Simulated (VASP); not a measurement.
## A single sheet of TaSe2 in VASP

Wanted: how a single sheet of TaSe2 relaxes, and what it costs to take an electron out.

Calculated with VASP 6.6.1; LDA, spin-polarised, with small moments to start from; plane waves and PAW (Se, Ta).

## 1. The structure

The cell holds 3 atoms: 2 Se and 1 Ta. Cell: a = 3.440 Å, b = 3.440 Å, c = 18.328 Å, α = 90.0°, β = 90.0°, γ = 59.6°. It derives from TaSe2. 1 sheet cut from a layered arrangement of the crystal. Vacuum lies along c.

## 2. Relaxing the slab

All atoms relax at the fixed cell.

INCAR

```
SYSTEM = TaSe2
PREC = Normal
ENCUT = 300
EDIFF = 1E-05
NELM = 120
ISMEAR = 0
SIGMA = 0.05
LREAL = .FALSE.
ALGO = Fast
GGA = CA
NBANDS = 16
ISPIN = 2
MAGMOM = 0.6 0.6 0.6
LMAXMIX = 4
LORBIT = 11
LWAVE = .FALSE.
LCHARG = .FALSE.
KPAR = 2
IBRION = 2
NSW = 40
ISIF = 2
EDIFFG = -0.03
POTIM = 0.4
MAXMIX = 40
IDIPOL = 3
LDIPOL = .TRUE.
DIPOL = 0.5 0.5 0.5
```

POSCAR

```
TaSe2
1.0
    3.4403539430      0.0000000000      0.0000000000
    1.7394764750      2.9682076820      0.0000000000
    0.0000000000      0.0000000000     18.3283883400
Se Ta
2 1
Direct
    0.8340000000      0.8340000000      0.5907987180
    0.8340000000      0.8340000000      0.4092012820
    0.5000000000      0.5000000000      0.5000000000
```

KPOINTS

```
Automatic mesh
0
Gamma
8 8 1
0 0 0
```

The projector-augmented-wave data sets are Se and Ta (LDA family, release 64).

Command:

```console
> mpirun -np 2 vasp_std
```

Log:

```text
[banner, memory and clock lines left out]
running    2 mpi-ranks, on    1 nodes
 distrk:  each k-point on    1 cores,    2 groups
 distr:  one band on    1 cores,    1 groups

 POSCAR found type information on POSCAR SeTa
 POSCAR found :  2 types and       3 ions
 LDA part: xc-table for (Slater(with rela. corr.)+CA(PZ))
 , standard interpolation
 POSCAR, INCAR and KPOINTS ok, starting setup
 FFT: planning ... GRIDC
 FFT: planning ... GRID_SOFT
 FFT: planning ... GRID
 WAVECAR not read
 entering main loop
       N       E                     dE             d eps       ncg     rms          rms(c)
DAV:   1     0.793245041457E+02    0.79325E+02   -0.42121E+03  1344   0.492E+02
DAV:   2    -0.157542116784E+02   -0.95079E+02   -0.87571E+02  1992   0.128E+02
DAV:   3    -0.244519912583E+02   -0.86978E+01   -0.85514E+01  1920   0.456E+01
DAV:   4    -0.246036610662E+02   -0.15167E+00   -0.15150E+00  1648   0.716E+00
DAV:   5    -0.246067938140E+02   -0.31327E-02   -0.31326E-02  1832   0.945E-01    0.165E+01
RMM:   6    -0.235635518991E+02    0.10432E+01   -0.18345E+00  1344   0.569E+00    0.774E+00
RMM:   7    -0.234441448420E+02    0.11941E+00   -0.53426E-01  1344   0.322E+00    0.254E+00
RMM:   8    -0.234506189251E+02   -0.64741E-02   -0.12137E-01  1344   0.170E+00    0.801E-01
RMM:   9    -0.234614390981E+02   -0.10820E-01   -0.13337E-02  1346   0.632E-01    0.683E-01
RMM:  10    -0.234767332835E+02   -0.15294E-01   -0.48232E-03  1347   0.341E-01    0.580E-01
RMM:  11    -0.234930434246E+02   -0.16310E-01   -0.21139E-03  1344   0.223E-01    0.498E-01
RMM:  12    -0.235097805683E+02   -0.16737E-01   -0.51309E-03  1345   0.302E-01    0.295E-01
RMM:  13    -0.235134657130E+02   -0.36851E-02   -0.11354E-03  1344   0.150E-01    0.150E-01
RMM:  14    -0.235158380129E+02   -0.23723E-02   -0.63865E-04  1344   0.102E-01    0.868E-02
RMM:  15    -0.235167950531E+02   -0.95704E-03   -0.22596E-04  1346   0.606E-02    0.537E-02
RMM:  16    -0.235172396785E+02   -0.44463E-03   -0.10135E-04  1277   0.413E-02    0.274E-02
RMM:  17    -0.235173869330E+02   -0.14725E-03   -0.29141E-05  1124   0.228E-02    0.193E-02
RMM:  18    -0.235176525389E+02   -0.26561E-03   -0.54285E-05  1222   0.288E-02    0.125E-02
RMM:  19    -0.235177521963E+02   -0.99657E-04   -0.14582E-05  1027   0.142E-02    0.542E-03
RMM:  20    -0.235178295644E+02   -0.77368E-04   -0.79460E-06   964   0.100E-02    0.305E-03
RMM:  21    -0.235179087099E+02   -0.79145E-04   -0.12600E-05   967   0.113E-02    0.244E-03
RMM:  22    -0.235179320424E+02   -0.23332E-04   -0.34782E-06   769   0.601E-03    0.133E-03
RMM:  23    -0.235179385061E+02   -0.64637E-05   -0.98177E-07   686   0.394E-03
   1 F= -.23517939E+02 E0= -.23515429E+02  d E =-.235179E+02  mag=     0.0008
 curvature:   0.00 expect dE= 0.000E+00 dE for cont linesearch  0.000E+00
 trial: gam= 0.00000 g(F)=  0.553E-02 g(S)=  0.000E+00 ort = 0.000E+00 (trialstep = 0.100E+01)
 search vector abs. value=  0.553E-02
 bond charge predicted
       N       E                     dE             d eps       ncg     rms          rms(c)
DAV:   1    -0.235211720967E+02   -0.32401E-02   -0.18246E-01  1752   0.218E+00    0.274E-01
RMM:   2    -0.235214240547E+02   -0.25196E-03   -0.73402E-03  1344   0.460E-01    0.972E-02
RMM:   3    -0.235217051114E+02   -0.28106E-03   -0.76498E-04  1344   0.168E-01    0.462E-02
RMM:   4    -0.235216565268E+02    0.48585E-04   -0.15676E-04  1351   0.756E-02    0.369E-02
RMM:   5    -0.235216897422E+02   -0.33215E-04   -0.63276E-05  1328   0.447E-02    0.182E-02
RMM:   6    -0.235217059043E+02   -0.16162E-04   -0.18566E-05  1021   0.226E-02    0.902E-03
RMM:   7    -0.235217153452E+02   -0.94409E-05   -0.12379E-05  1006   0.163E-02
   2 F= -.23521715E+02 E0= -.23519148E+02  d E =-.377684E-02  mag=     0.0032
 trial-energy change:   -0.003777  1 .order   -0.003752   -0.005528   -0.001975
 step:   1.5559(harm=  1.5559)  dis= 0.01536  next Energy=   -23.522239 (dE=-0.430E-02)
 bond charge predicted
       N       E                     dE             d eps       ncg     rms          rms(c)
DAV:   1    -0.235221037332E+02   -0.39783E-03   -0.56461E-02  1400   0.121E+00    0.152E-01
RMM:   2    -0.235222359050E+02   -0.13217E-03   -0.20906E-03  1344   0.247E-01    0.217E-02
RMM:   3    -0.235222663857E+02   -0.30481E-04   -0.22169E-04  1340   0.898E-02    0.461E-03
RMM:   4    -0.235222705362E+02   -0.41505E-05   -0.44799E-05  1189   0.403E-02
   3 F= -.23522271E+02 E0= -.23519656E+02  d E =-.433203E-02  mag=     0.0022
 curvature:  -0.78 expect dE=-0.402E-05 dE for cont linesearch -0.123E-05
 trial: gam= 0.00000 g(F)=  0.517E-05 g(S)=  0.000E+00 ort =-0.935E-04 (trialstep = 0.111E+01)
 search vector abs. value=  0.517E-05
 reached required accuracy - stopping structural energy minimisation
```

It took 38 s on 2 MPI ranks of AMD EPYC 7R43, shared host; peak memory 0.29 GiB.

The logs omit lines about the potential files and the build; timing stands in the text.

From OUTCAR (step 2):

```text
ion  position               nearest neighbor table
   1  0.834  0.834  0.591-   3 2.58   3 2.58   3 2.60
   2  0.834  0.834  0.409-   3 2.58   3 2.58   3 2.60
   3  0.500  0.500  0.500-   1 2.58   2 2.58   1 2.58   2 2.58   1 2.60   2 2.60

  LATTYP: Found a base centered orthorhombic cell.
 ALAT       =     3.4210000007
 B/A-ratio  =     1.7451037705
 C/A-ratio  =     5.3576113231

 Subroutine GETGRP returns: Found  4 space group operations
 (whereof  4 operations were pure point group operations)

The static configuration has the point symmetry C_2v.

 Found     21 irreducible k-points:

   k-points           NKPTS =     21   k-points in BZ     NKDIM =     21   number of bands    NBANDS=     16

   dimension x,y,z NGX =    16 NGY =   16 NGZ =   80
   dimension x,y,z NGXF=    32 NGYF=   32 NGZF=  160

   ENCUT  =  300.0 eV  22.05 Ry    4.70 a.u.   4.86  4.86 25.88*2*pi/ulx,y,z

   NELECT =      17.0000    total number of electrons

 k-points in reciprocal lattice and weights: Automatic mesh
   0.00000000  0.00000000  0.00000000       0.016
   0.12500000 -0.00000000  0.00000000       0.062
   0.25000000 -0.00000000  0.00000000       0.062
   0.37500000 -0.00000000  0.00000000       0.062
   0.50000000 -0.00000000  0.00000000       0.031
   0.12500000  0.12500000  0.00000000       0.031
   0.25000000  0.12500000  0.00000000       0.062
   0.37500000  0.12500000  0.00000000       0.062
   0.50000000  0.12500000  0.00000000       0.062
[...]
-0.37500000  0.37500000  0.00000000       0.031
   0.50000000  0.50000000  0.00000000       0.016

 dipolmoment           0.000000      0.000000      0.000000 electrons x Angstroem

 average (electrostatic) potential at core
       1 -66.1187       2 -66.1187       3 -44.3253

 E-fermi :  -2.2490

 spin component 1
 k-point     1 :       0.0000    0.0000    0.0000
  band No.  band energies     occupation
    ...
      4      -4.2917      1.00000
      5      -4.2191      1.00000
      6      -3.7565      1.00000
      7      -3.1558      1.00000
      8      -3.0929      1.00000
      9      -1.5225      0.00000
     10       1.0386      0.00000
     11       1.0614      0.00000
     12       1.1738      0.00000
     13       1.2549      0.00000
    ...

 k-point     2 :       0.1250   -0.0000    0.0000
  band No.  band energies     occupation
    ...
      4      -4.9117      1.00000
      5      -4.2792      1.00000
      6      -4.0898      1.00000
      7      -3.4884      1.00000
      8      -3.0672      1.00000
      9      -1.6900      0.00000
     10       0.6770      0.00000
     11       0.7933      0.00000
     12       0.9921      0.00000
     13       1.4585      0.00000
    ...

 k-point     3 :       0.2500   -0.0000    0.0000
  band No.  band energies     occupation
    ...
      5      -5.2599      1.00000
      6      -4.1349      1.00000
      7      -3.6562      1.00000
      8      -3.3750      1.00000
      9      -2.3261      0.98539
     10       0.5153      0.00000
     11       0.7079      0.00000
     12       1.0749      0.00000
     13       2.1938      0.00000
     14       3.7100      0.00000
    ...

 k-point     4 :       0.3750   -0.0000    0.0000
  band No.  band energies     occupation
    ...
      5      -6.0135      1.00000
      6      -4.6345      1.00000
      7      -3.6193      1.00000
      8      -3.2688      1.00000
      9      -2.7085      1.00000
     10       0.7494      0.00000
     11       0.9018      0.00000
     12       1.6795      0.00000
     13       2.6759      0.00000
     14       3.4909      0.00000
    ...

 k-point     5 :       0.5000   -0.0000    0.0000
  band No.  band energies     occupation
    ...
      5      -5.8570      1.00000
      6      -4.8150      1.00000
      7      -3.6824      1.00000
      8      -3.1360      1.00000
      9      -2.5658      1.00000
     10       0.9022      0.00000
     11       1.2554      0.00000
     12       1.9077      0.00000
     13       2.4768      0.00000
     14       2.8192      0.00000
    ...

 k-point     6 :       0.1250    0.1250    0.0000
  band No.  band energies     occupation
    ...
      4      -4.9501      1.00000
      5      -4.3005      1.00000
      6      -4.0367      1.00000
      7      -3.4332      1.00000
      8      -3.0919      1.00000
      9      -1.7023      0.00000
     10       0.6346      0.00000
     11       0.7974      0.00000
     12       1.0511      0.00000
     13       1.4698      0.00000
    ...

  Total       -1.2404512     -1.0941228     -0.0461919     -0.1248460      0.0000000      0.0000000
  in kB      -10.6186326     -9.3660173     -0.3954163     -1.0687188      0.0000000      0.0000000
  external PRESSURE =      -6.7933554 kB  Pullay stress =       0.0000000 kB

  energy-cutoff  :      300.00
  volume of cell :      187.16
      direct lattice vectors                 reciprocal lattice vectors
     3.440353943  0.000000000  0.000000000     0.290667767 -0.170341768  0.000000000
     1.739476475  2.968207682  0.000000000     0.000000000  0.336903649  0.000000000
     0.000000000  0.000000000 18.328388340     0.000000000  0.000000000  0.054560171

 POSITION                                       TOTAL-FORCE (eV/Angst)
 -----------------------------------------------------------------------------------
      4.31761      2.47413     10.81303         0.003930      0.002252      0.002317
      4.31761      2.47413      7.51536         0.003930      0.002252     -0.002317
      2.59466      1.48682      9.16419        -0.007861     -0.004504      0.000000
 -----------------------------------------------------------------------------------
    total drift:                               -0.001615     -0.000925     -0.000000

  FREE ENERGIE OF THE ION-ELECTRON SYSTEM (eV)
  ---------------------------------------------------
  free  energy   TOTEN  =       -23.5222705362 eV

  energy  without entropy=      -23.5170418289  energy(sigma->0) =      -23.51965618

 reached required accuracy - stopping structural energy minimisation

 vacuum level on the upper side and lower side of the slab         3.430         3.430

 total charge
# of ion       s       p       d       tot
------------------------------------------
    1        1.472   2.379   0.054   3.905
    2        1.472   2.379   0.054   3.905
    3        0.550   0.748   3.349   4.647
--------------------------------------------------
tot          3.495   5.506   3.457  12.457

 magnetization (x)
# of ion       s       p       d       tot
------------------------------------------
    1        0.000   0.000   0.000   0.000
    2        0.000   0.000   0.000   0.000
    3        0.000   0.000   0.001   0.001
--------------------------------------------------
tot          0.000   0.000   0.001   0.001

[... 6 further parts left out ...]
```

The data set Ta keeps the semicore shell frozen, which is cheaper and a little less accurate. The run keeps the 4 symmetry operations of its start, so it cannot find a distortion of lower symmetry.

Step by step:

```
step  energy less that of the first step (eV)  largest force (eV/Å)
   1                                   0.0000                0.2598
   2                                  -0.0038                0.0936
   3                                  -0.0043                0.0091
```

The atoms that moved most (Å):

```
atom      dx      dy      dz  length
 Se2  -0.002  -0.001   0.015   0.016
 Se1  -0.002  -0.001  -0.015   0.016
 Ta3   0.005   0.003   0.000   0.005
```

The relaxed structure:

```cif
data_structure
_symmetry_space_group_name_H-M 'P 1'
_symmetry_Int_Tables_number 1
_cell_length_a 3.4404
_cell_length_b 3.4404
_cell_length_c 18.3284
_cell_angle_alpha 90.000
_cell_angle_beta 90.000
_cell_angle_gamma 59.628
_cell_volume 187.16
loop_
_atom_site_label
_atom_site_type_symbol
_atom_site_fract_x
_atom_site_fract_y
_atom_site_fract_z
_atom_site_occupancy
Se1 Se 0.83354 0.83354 0.58996 1
Se2 Se 0.83354 0.83354 0.41004 1
Ta3 Ta 0.50092 0.50092 0.50000 1
```

This step gave:

```yaml
electronic_cycles: 34
electrons: 17
free_energy_toten: -23.52 eV
energy_at_zero_smearing: -23.52 eV
fermi_energy: -2.249 eV
moment_of_the_cell_from_the_last_line_of_the_log: 0 μB
labelled_metallic_from_the_levels_on_this_mesh: yes
dipole_moment: 0, 0, 0 e·Å
```

Spin moment in the PAW sphere by atom:

```
atom  spin moment in the PAW sphere (μB)
 Se1                              0.0000
 Se2                              0.0000
 Ta3                              0.0010
```

The run ended after 3 ionic steps, 0.004 eV below its first step, once the forces on the free atoms met EDIFFG = -0.03.

Only the dipole across the slab is computed (IDIPOL = 3); zeros along the plane are no results.

(Continued in part 2 of 3.)

[Lines on the potential files, build, host, timing and source positions are cut from VASP's logs without a mark.]

[Logs are printed without paths, hosts, clocks, repeated set-up lines and the standing remarks that a program may print on its own settings, such as how far it seeks lower states.]

[Hosts, paths, dates, database ids (printed as entryN), source tags and the programs' standing remarks are cut or masked in the printed files.]

[In band tables of VASP the shares of atoms and orbitals are scaled to a sum of 1 inside the atoms' spheres.]

[Runs that stopped without an error message from VASP are left out.]
